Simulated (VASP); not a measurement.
# MgNiH (P4/mmm) in VASP: a series of runs

MgNiH is run at these levels: PBEsol; tasks: single point, relaxation of cell and atoms.

Everything below comes from runs of VASP 6.6.1. Logs are shortened: lines on timing, memory, paths and dates and some standing lists are left out, and cuts for length are marked.

### Step 1. The cell of the first run

Symmetry: P4/mmm, No. 123, tetragonal system. The conventional cell has a = 3.052 Å, b = 3.052 Å, c = 3.211 Å, α = 90.00°, β = 90.00°, γ = 90.00°. Mg (site symmetry 4/mmm) has 4 H at 2.16 Å and 8 Ni at 2.69 Å within 2.9 Å. Ni (site symmetry 4/mmm) has 2 H at 1.61 Å within 2.1 Å. H (site symmetry 4/mmm) has 2 Ni at 1.61 Å and 4 Mg at 2.16 Å within 2.2 Å.

### Step 2. Single point, PBEsol

Input file INCAR:

```
ALGO     = Normal         # electronic algorithm
EDIFF    = 1E-6           # SCF threshold, eV
ENCUT    = 520            # plane-wave cutoff, eV
GGA      = PS             # functional
ISIF     = 2              # what is computed and relaxed
ISMEAR   = 0              # smearing method
LASPH    = T              # aspherical terms in the spheres
LCHARG   = T              # write CHGCAR
LELF     = T              # ELF
LREAL    = F              # projectors in reciprocal space
LVHAR    = T            
LWAVE    = F              # write WAVECAR
NBANDS   = 14             # bands
NELM     = 80             # most SCF steps
PREC     = Accurate       # precision mode
SIGMA    = 0.1            # smearing width, eV
```

Input file KPOINTS:

```
k-points
0
Gamma
  14 14 14
```

Input file POSCAR:

```
MgNiH
1.0
    3.0521973250      0.0000000000      0.0000000000
    0.0000000000      3.0521973250      0.0000000000
    0.0000000000      0.0000000000      3.2112394152
Mg Ni H
1 1 1
Direct
    0.0000000000      0.0000000000      0.0000000000
    0.5000000000      0.5000000000      0.5000000000
    0.5000000000      0.5000000000      0.0000000000
```

Potentials or basis: VASP PAW PBE potentials, release 64 (Mg, Ni, H).

Started as:

```
> cat potpaw_PBE.64/Mg/POTCAR potpaw_PBE.64/Ni/POTCAR potpaw_PBE.64/H/POTCAR > POTCAR
> mpirun -np 1 vasp_std > vasp.out
```

OUTCAR:

```text
EDIFF = 1E-6
   ENCUT = 520
   GGA = PS
   ISIF = 2
   ISMEAR = 0
   LASPH = T
   LREAL = F
   NELM = 80
   PREC = Accurate

 ion  position               nearest neighbor table
   1  0.000  0.000  0.000-   3 2.16   3 2.16   3 2.16   3 2.16   2 2.69   2 2.69   2 2.69   2 2.69
                             2 2.69   2 2.69   2 2.69   2 2.69
   2  0.500  0.500  0.500-   3 1.61   3 1.61   1 2.69   1 2.69   1 2.69   1 2.69   1 2.69   1 2.69
                             1 2.69   1 2.69
   3  0.500  0.500  0.000-   2 1.61   2 1.61   1 2.16   1 2.16   1 2.16   1 2.16

  LATTYP: Found a simple tetragonal cell.
 ALAT       =     3.0521973250
 C/A-ratio  =     1.0521074076

  Lattice vectors:

 A1 = (   3.0521973250,   0.0000000000,   0.0000000000)
 A2 = (   0.0000000000,   3.0521973250,   0.0000000000)
 A3 = (   0.0000000000,   0.0000000000,   3.2112394152)

Analysis of symmetry for initial positions (statically):
=====================================================================
 Subroutine PRICEL returns:
 Original cell was already a primitive cell.

 Routine SETGRP: Setting up the symmetry group for a
 simple tetragonal supercell.

 Subroutine GETGRP returns: Found 16 space group operations
 (whereof 16 operations were pure point group operations)
 out of a pool of 16 trial point group operations.

The static configuration has the point symmetry D_4h.

Analysis of symmetry for dynamics (positions and initial velocities):
=====================================================================
 Subroutine PRICEL returns:
 Original cell was already a primitive cell.

 Routine SETGRP: Setting up the symmetry group for a
 simple tetragonal supercell.

 Subroutine GETGRP returns: Found 16 space group operations
 (whereof 16 operations were pure point group operations)
 out of a pool of 16 trial point group operations.

The dynamic configuration has the point symmetry D_4h.

 Subroutine INISYM returns: Found 16 space group operations
 (whereof 16 operations are pure point group operations),
 and found     1 'primitive' translations

----------------------------------------------------------------------------------------

                                     Primitive cell

  volume of cell :      29.9156

  direct lattice vectors                    reciprocal lattice vectors
     3.052197325  0.000000000  0.000000000     0.327632815  0.000000000  0.000000000
     0.000000000  3.052197325  0.000000000     0.000000000  0.327632815  0.000000000
     0.000000000  0.000000000  3.211239415     0.000000000  0.000000000  0.311406242

  length of vectors
     3.052197325  3.052197325  3.211239415     0.327632815  0.327632815  0.311406242

  position of ions in fractional coordinates (direct lattice)
     0.000000000  0.000000000  0.000000000
     0.500000000  0.500000000  0.500000000
     0.500000000  0.500000000  0.000000000

  ion indices of the primitive-cell ions
   primitive index   ion index
                 1           1
                 2           2
                 3           3

----------------------------------------------------------------------------------------

 KPOINTS: k-points

Automatic generation of k-mesh.
 Grid dimensions read from file:
 generate k-points for:   14   14   14

 Generating k-lattice:

  Cartesian coordinates                     Fractional coordinates (reciprocal lattice)
     0.023402344  0.000000000  0.000000000     0.071428571  0.000000000  0.000000000
     0.000000000  0.023402344  0.000000000     0.000000000  0.071428571  0.000000000
     0.000000000  0.000000000  0.022243303     0.000000000  0.000000000  0.071428571

  Length of vectors
     0.023402344  0.023402344  0.022243303

  Shift w.r.t. Gamma in fractional coordinates (k-lattice)
     0.000000000  0.000000000  0.000000000

 Subroutine IBZKPT returns following result:
 ===========================================

 Found    288 irreducible k-points:

 Following reciprocal coordinates:
            Coordinates               Weight
  0.000000  0.000000  0.000000      1.000000
  0.071429  0.000000  0.000000      4.000000
  0.142857  0.000000  0.000000      4.000000
  0.214286  0.000000  0.000000      4.000000
  0.285714  0.000000  0.000000      4.000000
  0.357143  0.000000  0.000000      4.000000
[... 16 lines left out ...]
  0.285714  0.214286  0.000000      8.000000
  0.357143  0.214286  0.000000      8.000000
 [... further k-points ...]
   k-points           NKPTS =    288   k-points in BZ     NKDIM =    288   number of bands    NBANDS=     14
   number of dos      NEDOS =    301   number of ions     NIONS =      3
   total plane-waves  NPLWV =  13824
   dimension x,y,z NGX =    24 NGY =   24 NGZ =   24
   dimension x,y,z NGXF=    48 NGYF=   48 NGZF=   48
   ions per type =               1   1   1
   NGX,Y,Z   is equivalent  to a cutoff of  13.07, 13.07, 12.42 a.u.
   NGXF,Y,Z  is equivalent  to a cutoff of  26.14, 26.14, 24.85 a.u.
 SYSTEM =  unknown system
   PREC   = accura    normal or accurate (medium, high low for compatibility)
   ISTART =      0    job   : 0-new  1-cont  2-samecut
   ICHARG =      2    charge: 1-file 2-atom 10-const
   ISPIN  =      1    spin polarized calculation?
   LNONCOLLINEAR =      F non collinear calculations
   LSORBIT =      F    spin-orbit coupling
   LASPH  =      T    aspherical Exc in radial PAW
   ENCUT  =  520.0 eV  38.22 Ry    6.18 a.u.   5.68  5.68  5.97*2*pi/ulx,y,z
   NELM   =     80;   NELMIN=  2; NELMDL= -5     # of ELM steps
   EDIFF  = 0.1E-05   stopping-criterion for ELM
   LREAL  =      F    real-space projection
   EDIFFG = 0.1E-04   stopping-criterion for IOM
   NSW    =      0    number of steps for IOM
   IBRION =     -1    ionic relax: 0-MD 1-quasi-New 2-CG
   NFREE  =      0    steps in history (QN), initial steepest desc. (CG)
   ISIF   =      2    stress and relaxation
   ISYM   =      2    0-nonsym 1-usesym 2-fastsym
   POTIM  = 0.5000    time-step for ionic-motion
   TEBEG  =    0.0;   TEEND  =   0.0 temperature during run
   PSTRESS=    0.0 pullay stress
   NELECT =      13.0000    total number of electrons
   NUPDOWN=      -1.0000    fix difference up-down
   EMIN   =  10.00;   EMAX   =-10.00  energy-range for DOS
   EFERMI =   0.00;   METHOD = LEGACY
   ISMEAR =     0;   SIGMA  =   0.10  broadening in eV -4-tet -1-fermi 0-gaus
   EFERMI_NEDOS =   21; number of points for ismear=-14 and -15
   IALGO  =     38    algorithm
   IMIX   =      4    mixing-type and parameters
     AMIX     =   0.40;   BMIX     =  1.00
     AMIX_MAG =   1.60;   BMIX_MAG =  1.00
  volume/ion in A,a.u.               =       9.97        67.29
  Fermi-wavevector in a.u.,A,eV,Ry     =   1.240005  2.343269 20.920475  1.537612
  Thomas-Fermi vector in A             =   2.374464
   LORBIT       =      0    0 simple, 1 ext, 2 COOP (PROOUT), +10 PAW based schemes
   GGA     = PS    functional components
   LHFCALC =     F    Hartree Fock is set to
   AEXX    =    0.0000 exact exchange contribution
   IVDW    =     0    specifies the selected vdW correction
   LEPSILON=     F    determine dielectric tensor
   LRPA    =     F    only Hartree local field effects (RPA)
 non-spin polarized calculation
 Gauss-broadening in eV      SIGMA  =   0.10
  energy-cutoff  :      520.00
  volume of cell :       29.92
 maximum number of plane-waves:       832
 NGX is ok and might be reduce to    24
   NGX = 11   NGY = 11   NGZ = 11

 number of electron      13.0000008 magnetization

 Free energy of the ion-electron system (eV)
  ---------------------------------------------------
  ext. energy  EPLUGINS =         0.00000000
  ---------------------------------------------------
  free energy    TOTEN  =       -11.80326915 eV

  energy without entropy =      -11.79964246  energy(sigma->0) =      -11.80145580

 E-fermi :   5.8344     XC(G=0): -11.1525

 val. band max:        5.8308541379   @ k =   0.1429   0.0714   0.2857
 cond. band min:       5.8390788103   @ k =   0.3571   0.3571   0.4286
 fundamental gap:      0.0082246724
 Fermi energy:         5.8343957057

 k-point     1 :       0.0000    0.0000    0.0000
  band No.  band energies     occupation
      1      -4.5421      2.00000
      2       1.7928      2.00000
      3       3.5582      2.00000
      4       4.3787      2.00000
      5       4.3787      2.00000
      6       4.7974      2.00000
      7      10.8237      0.00000
      8      11.2359      0.00000
      9      12.3214      0.00000
     10      12.3214      0.00000
     11      14.2092      0.00000
     12      17.4160      0.00000
     13      23.5144      0.00000
     14      25.7390      0.00000

 k-point     2 :       0.0714    0.0000    0.0000
  band No.  band energies     occupation
      1      -4.4755      2.00000
      2       1.8103      2.00000
      3       3.5669      2.00000
      4       4.3504      2.00000
      5       4.3816      2.00000
      6       4.7743      2.00000
      7      10.5834      0.00000
      8      10.9198      0.00000
      9      12.1143      0.00000
     10      12.4077      0.00000
     11      14.9990      0.00000
     12      17.6617      0.00000
     13      22.8000      0.00000
     14      24.3465      0.00000

 k-point     3 :       0.1429    0.0000    0.0000
  band No.  band energies     occupation
      1      -4.2800      2.00000
      2       1.8576      2.00000
      3       3.5851      2.00000
      4       4.2735      2.00000
      5       4.3899      2.00000
      6       4.7111      2.00000
      7       9.2035      0.00000
      8      11.1988      0.00000
      9      12.1419      0.00000
     10      12.6592      0.00000
     11      16.0011      0.00000
     12      18.3587      0.00000
     13      21.7708      0.00000
     14      22.6539      0.00000
[... 324 lines left out ...]
 k-point    23 :       0.2857    0.2143    0.0000
  band No.  band energies     occupation
      1      -3.0774      2.00000
      2       2.1385      2.00000
      3       3.7790      2.00000
      4       4.0856      2.00000
      5       4.2182      2.00000
      6       4.2878      2.00000
      7       7.1273      0.00000
      8       8.7975      0.00000
      9      13.0500      0.00000
     10      14.4925      0.00000
     11      15.4555      0.00000
     12      20.2191      0.00000
     13      20.7055      0.00000
     14      21.3622      0.00000

 k-point    24 :       0.3571    0.2143    0.0000
  band No.  band energies     occupation
      1      -2.6992      2.00000
      2       2.1967      2.00000
      3       3.6881      2.00000
      4       3.9955      2.00000
      5       4.2308      2.00000
      6       4.2913      2.00000
      7       6.1728      0.00000
      8       9.2615      0.00000
      9      13.7108      0.00000
     10      13.8060      0.00000
     11      15.6640      0.00000
     12      18.9743      0.00000
     13      19.4805      0.00000
     14      21.8309      0.00000

 [... further k-points ...]
[... 5 lines left out ...]
  --------------------------------------------------------------------------------------
  -------------------------------------------------------------------------------------
  Total        0.1716960      0.1716960      0.2018567      0.0000000      0.0000000      0.0000000
  in kB        9.1954497      9.1954497     10.8107509      0.0000000      0.0000000      0.0000000
  external PRESSURE =       9.7338834 kB  Pullay stress =       0.0000000 kB

 VOLUME and BASIS-vectors are now :
 -----------------------------------------------------------------------------
  energy-cutoff  :      520.00
  volume of cell :       29.92
      direct lattice vectors                 reciprocal lattice vectors
     3.052197325  0.000000000  0.000000000     0.327632815  0.000000000  0.000000000
     0.000000000  3.052197325  0.000000000     0.000000000  0.327632815  0.000000000
     0.000000000  0.000000000  3.211239415     0.000000000  0.000000000  0.311406242

 POSITION                                       TOTAL-FORCE (eV/Angst)
 -----------------------------------------------------------------------------------
      0.00000      0.00000      0.00000         0.000000      0.000000      0.000000
      1.52610      1.52610      1.60562         0.000000      0.000000      0.000000
      1.52610      1.52610      0.00000         0.000000      0.000000      0.000000
 -----------------------------------------------------------------------------------
    total drift:                                0.000000     -0.000000     -0.000000

  FREE ENERGIE OF THE ION-ELECTRON SYSTEM (eV)
  ---------------------------------------------------
  free  energy   TOTEN  =       -11.8032691455 eV

  energy  without entropy=      -11.7996424637  energy(sigma->0) =      -11.80145580
```

Run time: 83 s. Hardware: 1 thread of Intel Xeon Platinum 8375C at 2.90GHz (Ice Lake), shared host; peak memory 0.26 GiB.

Results:

| Property | Result |
| --- | --- |
| Free energy | -11.8033 eV |
| Pressure | 1.0 GPa |
| Band gap on the k mesh | zero (an odd number of electrons leaves a band half filled) |

Levels at points of the mesh, in eV from the Fermi level:
```tsv
k point	band 5	band 6	band 7	band 8	band 9	band 10
(0.00, 0.00, 0.00)	-1.46	-1.04	4.99	5.40	6.49	6.49
(0.50, 0.00, 0.00)	-1.46	-1.40	-0.47	7.80	8.42	8.59
(0.50, 0.50, 0.00)	-1.04	-1.04	-0.71	0.31	4.07	11.90
(0.00, 0.00, 0.50)	-1.88	-1.53	-1.00	7.36	8.86	9.99
(0.50, 0.00, 0.50)	-1.51	-1.41	-0.77	0.79	3.12	9.59
(0.50, 0.50, 0.50)	-1.56	-0.70	2.57	2.57	4.76	4.76
```

Caveat: the PAW data sets were made with another functional, which shifts forces and pressure a little. Spin polarisation is off, so any magnetic state and its effect on volume and gap are missing.

[end of part 1 of 3]
